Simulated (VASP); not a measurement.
# ZnSnN2: structure and properties in VASP, part 5 of 6

Aim: relax ZnSnN2, then compute properties on the relaxed cell. The start is a computed cell from the Materials Project.

VASP 6.6.1; PBEsol; plane waves and PAW (Zn, Sn_d, N).

So far, gap on the k-mesh (eV): step 2 (relaxing cell and atoms (PBEsol)) 0.150; step 3 (density, ELF and potential (PBEsol)) 0.150; step 5 (density of states (PBEsol)) 0.151. The relaxed cell has a, b, c = 5.836, 6.720, 5.468 Å (conventional setting).

### 6. Electric field gradients (PBEsol)

Field gradients probe how far the charge around each nucleus departs from cubic symmetry; LASPH keeps the non-spherical terms inside the spheres.

Input file INCAR:

```
SYSTEM = ZnSnN2
PREC = Accurate
ENCUT = 520
EDIFF = 1E-07
NELM = 100
ISMEAR = 0
SIGMA = 0.05
LREAL = .FALSE.
ALGO = Normal
GGA = PS
NBANDS = 89
LORBIT = 11
LWAVE = .FALSE.
LCHARG = .FALSE.
KPAR = 4
NCORE = 2
LEFG = .TRUE.
LASPH = .TRUE.
```

Input file POSCAR:

```
ZnSnN2
1.0
    5.8360657123      0.0000000000      0.0000000000
    0.0000000000      6.7203245607      0.0000000000
    0.0000000000      0.0000000000      5.4677603947
Zn Sn N
4 4 8
Direct
    0.5830873787      0.8749415132      0.9989062160
    0.4169126213      0.1250584868      0.4989062160
    0.9169126213      0.3749415132      0.4989062160
    0.0830873787      0.6250584868      0.9989062160
    0.5882806776      0.3750639218      0.9993234723
    0.4117193224      0.6249360782      0.4993234723
    0.9117193224      0.8750639218      0.4993234723
    0.0882806776      0.1249360782      0.9993234723
    0.5830128966      0.3733646601      0.3792424660
    0.4169871034      0.6266353399      0.8792424660
    0.9169871034      0.8733646601      0.8792424660
    0.0830128966      0.1266353399      0.3792424660
    0.5790743239      0.8767460613      0.3725288558
    0.4209256761      0.1232539387      0.8725288558
    0.9209256761      0.3767460613      0.8725288558
    0.0790743239      0.6232539387      0.3725288558
```

Input file KPOINTS:

```
Automatic mesh
0
Gamma
4 3 4
0 0 0
```

The projector-augmented-wave data sets are Zn, Sn_d and N (PBE family, release 64).

Started as:

```sh
mpirun -np 8 vasp_std
```

What it wrote:

```text
[... set-up lines as in an earlier step ...]
 entering main loop
       N       E                     dE             d eps       ncg     rms          rms(c)
DAV:   1     0.194268195292E+04    0.19427E+04   -0.62579E+04  3404   0.250E+03
DAV:   2     0.357339298924E+03   -0.15853E+04   -0.15084E+04  3204   0.740E+02
DAV:   3    -0.569813164785E+02   -0.41432E+03   -0.39089E+03  3419   0.275E+02
DAV:   4    -0.105247157685E+03   -0.48266E+02   -0.47176E+02  3782   0.975E+01
DAV:   5    -0.107482228421E+03   -0.22351E+01   -0.22162E+01  3704   0.221E+01    0.249E+01
DAV:   6    -0.916752728128E+02    0.15807E+02   -0.37959E+01  5840   0.790E+01    0.124E+01
DAV:   7    -0.933194025738E+02   -0.16441E+01   -0.20574E+01  3560   0.175E+01    0.855E+00
DAV:   8    -0.930896396576E+02    0.22976E+00   -0.32570E+00  4519   0.854E+00    0.362E+00
DAV:   9    -0.929260644097E+02    0.16358E+00   -0.47371E-01  4528   0.480E+00    0.124E+00
DAV:  10    -0.929128559467E+02    0.13208E-01   -0.14270E-01  4320   0.135E+00    0.504E-01
DAV:  11    -0.929132766780E+02   -0.42073E-03   -0.79537E-03  4296   0.519E-01    0.186E-01
DAV:  12    -0.929130984022E+02    0.17828E-03   -0.34126E-03  4392   0.448E-01    0.816E-02
DAV:  13    -0.929131332930E+02   -0.34891E-04   -0.48621E-04  4504   0.138E-01    0.737E-02
DAV:  14    -0.929131312392E+02    0.20538E-05   -0.61047E-05  3824   0.462E-02    0.488E-02
DAV:  15    -0.929131128963E+02    0.18343E-04   -0.82963E-05  4432   0.940E-02    0.456E-02
DAV:  16    -0.929131113889E+02    0.15074E-05   -0.13234E-05  4351   0.309E-02    0.151E-02
DAV:  17    -0.929131114221E+02   -0.33182E-07   -0.29494E-06  3448   0.625E-03    0.117E-02
DAV:  18    -0.929131117127E+02   -0.29056E-06   -0.26423E-07  2542   0.403E-03    0.796E-03
DAV:  19    -0.929131114345E+02    0.27821E-06   -0.28917E-07  2728   0.296E-03    0.307E-03
DAV:  20    -0.929131113137E+02    0.12081E-06   -0.34086E-07  2912   0.238E-03    0.102E-03
DAV:  21    -0.929131113217E+02   -0.80945E-08   -0.38707E-08  2064   0.103E-03
ion   1
     0.0000000    -0.2238935    -0.0797362     0.1438358    -0.1290012     0.1536626
     0.0000468    -0.2238935    -0.0797362     0.1438358    -0.1290012     0.1536626
     0.0000645    -0.2238935    -0.0797362     0.1438358    -0.1290012     0.1536626
     0.0000888    -0.2238935    -0.0797362     0.1438358    -0.1290012     0.1536626
     0.0001223    -0.2238935    -0.0797361     0.1438358    -0.1290011     0.1536626

     0.0000000    -1.2375550    -1.2524388    -0.7879974     0.8901756    -5.4273639
     0.0000468    -1.2375909    -1.2524320    -0.7879418     0.8901161    -5.4271888
     0.0000645    -1.2376122    -1.2524277    -0.7879077     0.8900810    -5.4270859
     0.0000888    -1.2376474    -1.2524204    -0.7878505     0.8900231    -5.4269164
     0.0001223    -1.2377055    -1.2524082    -0.7877554     0.8899279    -5.4266384

ion   2
     0.0000000    -0.2238935     0.0797362     0.1438358     0.1290012     0.1536626
     0.0000468    -0.2238935     0.0797362     0.1438358     0.1290012     0.1536626
     0.0000645    -0.2238935     0.0797362     0.1438358     0.1290012     0.1536626
     0.0000888    -0.2238935     0.0797362     0.1438358     0.1290012     0.1536626
     0.0001223    -0.2238935     0.0797361     0.1438358     0.1290011     0.1536626

     0.0000000    -1.2375550     1.2524388    -0.7879974    -0.8901756    -5.4273639
     0.0000468    -1.2375909     1.2524320    -0.7879418    -0.8901161    -5.4271888
     0.0000645    -1.2376122     1.2524277    -0.7879077    -0.8900810    -5.4270859
     0.0000888    -1.2376474     1.2524204    -0.7878505    -0.8900231    -5.4269164
     0.0001223    -1.2377055     1.2524082    -0.7877554    -0.8899279    -5.4266384

ion   3
     0.0000000     0.2238935    -0.0797362     0.1438358     0.1290012     0.1536626
     0.0000468     0.2238935    -0.0797362     0.1438358     0.1290012     0.1536626
     0.0000645     0.2238935    -0.0797362     0.1438358     0.1290012     0.1536626
     0.0000888     0.2238935    -0.0797362     0.1438358     0.1290012     0.1536626
     0.0001223     0.2238935    -0.0797361     0.1438358     0.1290011     0.1536626

     0.0000000     1.2375550    -1.2524388    -0.7879974    -0.8901756    -5.4273639
     0.0000468     1.2375909    -1.2524320    -0.7879418    -0.8901161    -5.4271888
     0.0000645     1.2376122    -1.2524277    -0.7879077    -0.8900810    -5.4270859
     0.0000888     1.2376474    -1.2524204    -0.7878505    -0.8900231    -5.4269164
     0.0001223     1.2377055    -1.2524082    -0.7877554    -0.8899279    -5.4266384

ion   4
     0.0000000     0.2238935     0.0797362     0.1438358    -0.1290012     0.1536626
     0.0000468     0.2238935     0.0797362     0.1438358    -0.1290012     0.1536626
     0.0000645     0.2238935     0.0797362     0.1438358    -0.1290012     0.1536626
     0.0000888     0.2238935     0.0797362     0.1438358    -0.1290012     0.1536626
     0.0001223     0.2238935     0.0797361     0.1438358    -0.1290011     0.1536626

     0.0000000     1.2375550     1.2524388    -0.7879974     0.8901756    -5.4273639
     0.0000468     1.2375909     1.2524320    -0.7879418     0.8901161    -5.4271888
     0.0000645     1.2376122     1.2524277    -0.7879077     0.8900810    -5.4270859
     0.0000888     1.2376474     1.2524204    -0.7878505     0.8900231    -5.4269164
     0.0001223     1.2377055     1.2524082    -0.7877554     0.8899279    -5.4266384

ion   5
     0.0000000     0.1128714     0.0330401     0.1404623     0.0943182    -0.1779353
     0.0000571     0.1128714     0.0330401     0.1404623     0.0943182    -0.1779353
     0.0000787     0.1128714     0.0330401     0.1404623     0.0943182    -0.1779353
     0.0001083     0.1128714     0.0330401     0.1404623     0.0943182    -0.1779352
     0.0001492     0.1128714     0.0330401     0.1404622     0.0943182    -0.1779352

     0.0000000    -1.4267639     1.0089056    -9.8355366    -5.1245724    15.0798055
     0.0000571    -1.4259768     1.0089138    -9.8333117    -5.1232805    15.0765417
     0.0000787    -1.4255439     1.0089174    -9.8320980    -5.1225691    15.0747695
     0.0001083    -1.4248464     1.0089227    -9.8301486    -5.1214223    15.0719278
     0.0001492    -1.4237272     1.0089303    -9.8270298    -5.1195812    15.0673897

ion   6
     0.0000000     0.1128714    -0.0330401     0.1404623    -0.0943182    -0.1779353
     0.0000571     0.1128714    -0.0330401     0.1404623    -0.0943182    -0.1779353
     0.0000787     0.1128714    -0.0330401     0.1404623    -0.0943182    -0.1779353
     0.0001083     0.1128714    -0.0330401     0.1404623    -0.0943182    -0.1779352
[...]
0.0000000     1.4267639     1.0089056    -9.8355366     5.1245724    15.0798055
     0.0000571     1.4259768     1.0089138    -9.8333117     5.1232805    15.0765417
     0.0000787     1.4255439     1.0089174    -9.8320980     5.1225691    15.0747695
     0.0001083     1.4248464     1.0089227    -9.8301486     5.1214223    15.0719278
     0.0001492     1.4237272     1.0089303    -9.8270298     5.1195812    15.0673897

ion   8
     0.0000000    -0.1128714    -0.0330401     0.1404623     0.0943182    -0.1779353
     0.0000571    -0.1128714    -0.0330401     0.1404623     0.0943182    -0.1779353
     0.0000787    -0.1128714    -0.0330401     0.1404623     0.0943182    -0.1779353
     0.0001083    -0.1128714    -0.0330401     0.1404623     0.0943182    -0.1779352
     0.0001492    -0.1128714    -0.0330401     0.1404622     0.0943182    -0.1779352

     0.0000000     1.4267639    -1.0089056    -9.8355366    -5.1245724    15.0798055
     0.0000571     1.4259768    -1.0089138    -9.8333117    -5.1232805    15.0765417
     0.0000787     1.4255439    -1.0089174    -9.8320980    -5.1225691    15.0747695
     0.0001083     1.4248464    -1.0089227    -9.8301486    -5.1214223    15.0719278
     0.0001492     1.4237272    -1.0089303    -9.8270298    -5.1195812    15.0673897

ion   9
     0.0000000     7.0570689    -3.5268779    -6.6903070     2.2975072     3.1674531
     0.0000281     7.0570689    -3.5268779    -6.6903069     2.2975072     3.1674531
     0.0000381     7.0570689    -3.5268779    -6.6903069     2.2975072     3.1674531
     0.0000517     7.0570688    -3.5268779    -6.6903068     2.2975072     3.1674530
     0.0000701     7.0570687    -3.5268778    -6.6903067     2.2975071     3.1674530

     0.0000000    15.4189379    -7.7294447   -14.5765090     5.1313182     6.9701185
     0.0000281    15.4189355    -7.7294435   -14.5765068     5.1313173     6.9701174
     0.0000381    15.4189340    -7.7294427   -14.5765053     5.1313168     6.9701167
     0.0000517    15.4189314    -7.7294414   -14.5765028     5.1313159     6.9701155
     0.0000701    15.4189271    -7.7294393   -14.5764987     5.1313145     6.9701136

ion  10
     0.0000000     7.0570689     3.5268779    -6.6903070    -2.2975072     3.1674531
     0.0000281     7.0570689     3.5268779    -6.6903069    -2.2975072     3.1674531
     0.0000381     7.0570689     3.5268779    -6.6903069    -2.2975072     3.1674531
     0.0000517     7.0570688     3.5268779    -6.6903068    -2.2975072     3.1674530
     0.0000701     7.0570687     3.5268778    -6.6903067    -2.2975071     3.1674530

     0.0000000    15.4189379     7.7294447   -14.5765090    -5.1313182     6.9701185
     0.0000281    15.4189355     7.7294435   -14.5765068    -5.1313173     6.9701174
     0.0000381    15.4189340     7.7294427   -14.5765053    -5.1313168     6.9701167
     0.0000517    15.4189314     7.7294414   -14.5765028    -5.1313159     6.9701155
     0.0000701    15.4189271     7.7294393   -14.5764987    -5.1313145     6.9701136

ion  11
     0.0000000    -7.0570689    -3.5268779    -6.6903070    -2.2975072     3.1674531
     0.0000281    -7.0570689    -3.5268779    -6.6903069    -2.2975072     3.1674531
     0.0000381    -7.0570689    -3.5268779    -6.6903069    -2.2975072     3.1674531
     0.0000517    -7.0570688    -3.5268779    -6.6903068    -2.2975072     3.1674530
     0.0000701    -7.0570687    -3.5268778    -6.6903067    -2.2975071     3.1674530

     0.0000000   -15.4189379    -7.7294447   -14.5765090    -5.1313182     6.9701185
     0.0000281   -15.4189355    -7.7294435   -14.5765068    -5.1313173     6.9701174
     0.0000381   -15.4189340    -7.7294427   -14.5765053    -5.1313168     6.9701167
     0.0000517   -15.4189314    -7.7294414   -14.5765028    -5.1313159     6.9701155
     0.0000701   -15.4189271    -7.7294393   -14.5764987    -5.1313145     6.9701136

ion  12
     0.0000000    -7.0570689     3.5268779    -6.6903070     2.2975072     3.1674531
     0.0000281    -7.0570689     3.5268779    -6.6903069     2.2975072     3.1674531
     0.0000381    -7.0570689     3.5268779    -6.6903069     2.2975072     3.1674531
     0.0000517    -7.0570688     3.5268779    -6.6903068     2.2975072     3.1674530
     0.0000701    -7.0570687     3.5268778    -6.6903067     2.2975071     3.1674530

     0.0000000   -15.4189379     7.7294447   -14.5765090     5.1313182     6.9701185
     0.0000281   -15.4189355     7.7294435   -14.5765068     5.1313173     6.9701174
     0.0000381   -15.4189340     7.7294427   -14.5765053     5.1313168     6.9701167
     0.0000517   -15.4189314     7.7294414   -14.5765028     5.1313159     6.9701155
     0.0000701   -15.4189271     7.7294393   -14.5764987     5.1313145     6.9701136

ion  13
     0.0000000    -5.2360398     5.6636087     6.0194731    -3.2709039    -4.0589223
     0.0000281    -5.2360398     5.6636086     6.0194731    -3.2709039    -4.0589223
     0.0000381    -5.2360398     5.6636086     6.0194731    -3.2709039    -4.0589223
     0.0000517    -5.2360397     5.6636086     6.0194730    -3.2709038    -4.0589222
     0.0000701    -5.2360396     5.6636085     6.0194729    -3.2709038    -4.0589221

     0.0000000   -11.5200359    12.2942613    13.2217194    -7.1233535    -8.9007403
     0.0000281   -11.5200341    12.2942594    13.2217174    -7.1233524    -8.9007389
     0.0000381   -11.5200329    12.2942581    13.2217160    -7.1233517    -8.9007380
     0.0000517   -11.5200309    12.2942561    13.2217138    -7.1233505    -8.9007365
     0.0000701   -11.5200277    12.2942526    13.2217101    -7.1233485    -8.9007340

ion  14
     0.0000000    -5.2360398    -5.6636087     6.0194731     3.2709039    -4.0589223
     0.0000281    -5.2360398    -5.6636086     6.0194731     3.2709039    -4.0589223
     0.0000381    -5.2360398    -5.6636086     6.0194731     3.2709039    -4.0589223
     0.0000517    -5.2360397    -5.6636086     6.0194730     3.2709038    -4.0589222
     0.0000701    -5.2360396    -5.6636085     6.0194729     3.2709038    -4.0589221

     0.0000000   -11.5200359   -12.2942613    13.2217194     7.1233535    -8.9007403
     0.0000281   -11.5200341   -12.2942594    13.2217174     7.1233524    -8.9007389
     0.0000381   -11.5200329   -12.2942581    13.2217160     7.1233517    -8.9007380
     0.0000517   -11.5200309   -12.2942561    13.2217138     7.1233505    -8.9007365
     0.0000701   -11.5200277   -12.2942526    13.2217101     7.1233485    -8.9007340

ion  15
     0.0000000     5.2360398     5.6636087     6.0194731     3.2709039    -4.0589223
     0.0000281     5.2360398     5.6636086     6.0194731     3.2709039    -4.0589223
     0.0000381     5.2360398     5.6636086     6.0194731     3.2709039    -4.0589223
     0.0000517     5.2360397     5.6636086     6.0194730     3.2709038    -4.0589222
     0.0000701     5.2360396     5.6636085     6.0194729     3.2709038    -4.0589221

     0.0000000    11.5200359    12.2942613    13.2217194     7.1233535    -8.9007403
     0.0000281    11.5200341    12.2942594    13.2217174     7.1233524    -8.9007389
     0.0000381    11.5200329    12.2942581    13.2217160     7.1233517    -8.9007380
     0.0000517    11.5200309    12.2942561    13.2217138     7.1233505    -8.9007365
     0.0000701    11.5200277    12.2942526    13.2217101     7.1233485    -8.9007340

ion  16
     0.0000000     5.2360398    -5.6636087     6.0194731    -3.2709039    -4.0589223
     0.0000281     5.2360398    -5.6636086     6.0194731    -3.2709039    -4.0589223
     0.0000381     5.2360398    -5.6636086     6.0194731    -3.2709039    -4.0589223
     0.0000517     5.2360397    -5.6636086     6.0194730    -3.2709038    -4.0589222
     0.0000701     5.2360396    -5.6636085     6.0194729    -3.2709038    -4.0589221

     0.0000000    11.5200359   -12.2942613    13.2217194    -7.1233535    -8.9007403
     0.0000281    11.5200341   -12.2942594    13.2217174    -7.1233524    -8.9007389
     0.0000381    11.5200329   -12.2942581    13.2217160    -7.1233517    -8.9007380
     0.0000517    11.5200309   -12.2942561    13.2217138    -7.1233505    -8.9007365
     0.0000701    11.5200277   -12.2942526    13.2217101    -7.1233485    -8.9007340

   1 F= -.92913111E+02 E0= -.92913053E+02  d E =-.116978E-03
```

Elapsed: 97 s, on 8 MPI ranks of AMD EPYC 7R43, shared host; peak memory 2.2 GiB.

From OUTCAR (step 6):

```text
   NELECT =     144.0000    total number of electrons

 E-fermi :   5.4164

 k-point     1 :       0.0000    0.0000    0.0000
  band No.  band energies     occupation
    ...
     68       4.4386      2.00000
     69       4.5322      2.00000
     70       5.2563      1.99999
     71       5.3024      1.99874
     72       5.3397      1.96996
     73       5.4925      0.03130
     74       8.0580      0.00000
     75       8.9439      0.00000
     76       9.4788      0.00000
     77      10.1776      0.00000
    ...

  Total        0.0729670      0.0534719      0.1059069      0.0000000      0.0000000      0.0000000
  in kB        0.5451516      0.3994993      0.7912520      0.0000000      0.0000000      0.0000000
  external PRESSURE =       0.5786343 kB  Pullay stress =       0.0000000 kB

 POSITION                                       TOTAL-FORCE (eV/Angst)
 -----------------------------------------------------------------------------------
      3.40294      5.87989      5.46178        -0.000260      0.001022      0.004166
      2.43313      0.84043      2.72790         0.000260     -0.001022      0.004166
      5.35116      2.51973      2.72790         0.000260      0.001022      0.004166
      0.48490      4.20060      5.46178        -0.000260     -0.001022      0.004166
      3.43324      2.52055      5.46406         0.002094      0.001723     -0.001622
      2.40282      4.19977      2.73018        -0.002094     -0.001723     -0.001622
      5.32085      5.88071      2.73018        -0.002094      0.001723     -0.001622
      0.51521      0.83961      5.46406         0.002094     -0.001723     -0.001622
      3.40250      2.50913      2.07361         0.005456     -0.000929      0.002416
      2.43356      4.21119      4.80749        -0.005456      0.000929      0.002416
      5.35160      5.86929      4.80749        -0.005456     -0.000929      0.002416
      0.48447      0.85103      2.07361         0.005456      0.000929      0.002416
      3.37952      5.89202      2.03690        -0.003352      0.001379     -0.004960
      2.45655      0.82831      4.77078         0.003352     -0.001379     -0.004960
      5.37458      2.53186      4.77078         0.003352      0.001379     -0.004960
      0.46148      4.18847      2.03690        -0.003352     -0.001379     -0.004960
 -----------------------------------------------------------------------------------
    total drift:                                0.000000     -0.000000     -0.003121

  FREE ENERGIE OF THE ION-ELECTRON SYSTEM (eV)
  ---------------------------------------------------
  free  energy   TOTEN  =       -92.9131113217 eV

  energy  without entropy=      -92.9129943441  energy(sigma->0) =      -92.91305283

 Electric field gradients after diagonalization (V/A^2)
 (convention: |V_zz| > |V_xx| > |V_yy|)
----------------------------------------------------------------------
 ion       V_xx      V_yy      V_zz     asymmetry (V_yy - V_xx)/ V_zz
----------------------------------------------------------------------
   1       5.639     1.119    -6.758       0.669
   2       5.639     1.119    -6.758       0.669
   3       5.639     1.119    -6.758       0.669
   4       5.639     1.119    -6.758       0.669
   5      13.356    10.043   -23.399       0.142
   6      13.356    10.043   -23.399       0.142
   7      13.356    10.043   -23.399       0.142
   8      13.356    10.043   -23.399       0.142
   9      25.707     2.817   -28.524       0.802
  10      25.707     2.817   -28.524       0.802
  11      25.707     2.817   -28.524       0.802
  12      25.707     2.817   -28.524       0.802
  13      25.060     4.064   -29.125       0.721
  14      25.060     4.064   -29.125       0.721
  15      25.060     4.064   -29.125       0.721
  16      25.060     4.064   -29.125       0.721
----------------------------------------------------------------------

[... 9 parts as in an earlier step ...]

[... 8 further parts left out ...]
```

This step gave:

* electronic steps: 21
* bands: 89
* irreducible k points: 18
* free energy (TOTEN): -92.9131 eV
* energy at zero smearing: -92.9131 eV
* Fermi energy: 5.416 eV
* pressure: 0.05786 GPa
* gap on the k-mesh: 0.1528 eV
* least direct gap on the k-mesh: 0.1528 eV

Electric field gradients, by row:

```
atom  Vxx (V/Å²)  Vyy (V/Å²)  Vzz (V/Å²)  asymmetry
 Zn1       5.639       1.119      -6.758      0.669
 Zn2       5.639       1.119      -6.758      0.669
 Zn3       5.639       1.119      -6.758      0.669
 Zn4       5.639       1.119      -6.758      0.669
 Sn5       13.36       10.04       -23.4      0.142
 Sn6       13.36       10.04       -23.4      0.142
 Sn7       13.36       10.04       -23.4      0.142
 Sn8       13.36       10.04       -23.4      0.142
  N9       25.71       2.817      -28.52      0.802
 N10       25.71       2.817      -28.52      0.802
 N11       25.71       2.817      -28.52      0.802
 N12       25.71       2.817      -28.52      0.802
 N13       25.06       4.064      -29.12      0.721
 N14       25.06       4.064      -29.12      0.721
 N15       25.06       4.064      -29.12      0.721
 N16       25.06       4.064      -29.12      0.721
```

The largest gradient, -29.12 V/Å², sits on N13 and like sites; times the quadrupole moment of a nucleus that has one, it gives the coupling that NMR and NQR see.

[end of part 5 of 6]

[Lines on the potential files, build, host, timing and source positions are cut from VASP's logs without a mark.]

[Logs are printed without paths, hosts, clocks, repeated set-up lines and the standing remarks that a program may print on its own settings, such as how far it seeks lower states.]

[Hosts, paths, dates, database ids (printed as entryN), source tags and the programs' standing remarks are cut or masked in the printed files.]

[A measured line is paired with the nearest computed mode of its activity, which favours agreement.]

[In band tables of VASP the shares of atoms and orbitals are scaled to a sum of 1 inside the atoms' spheres.]
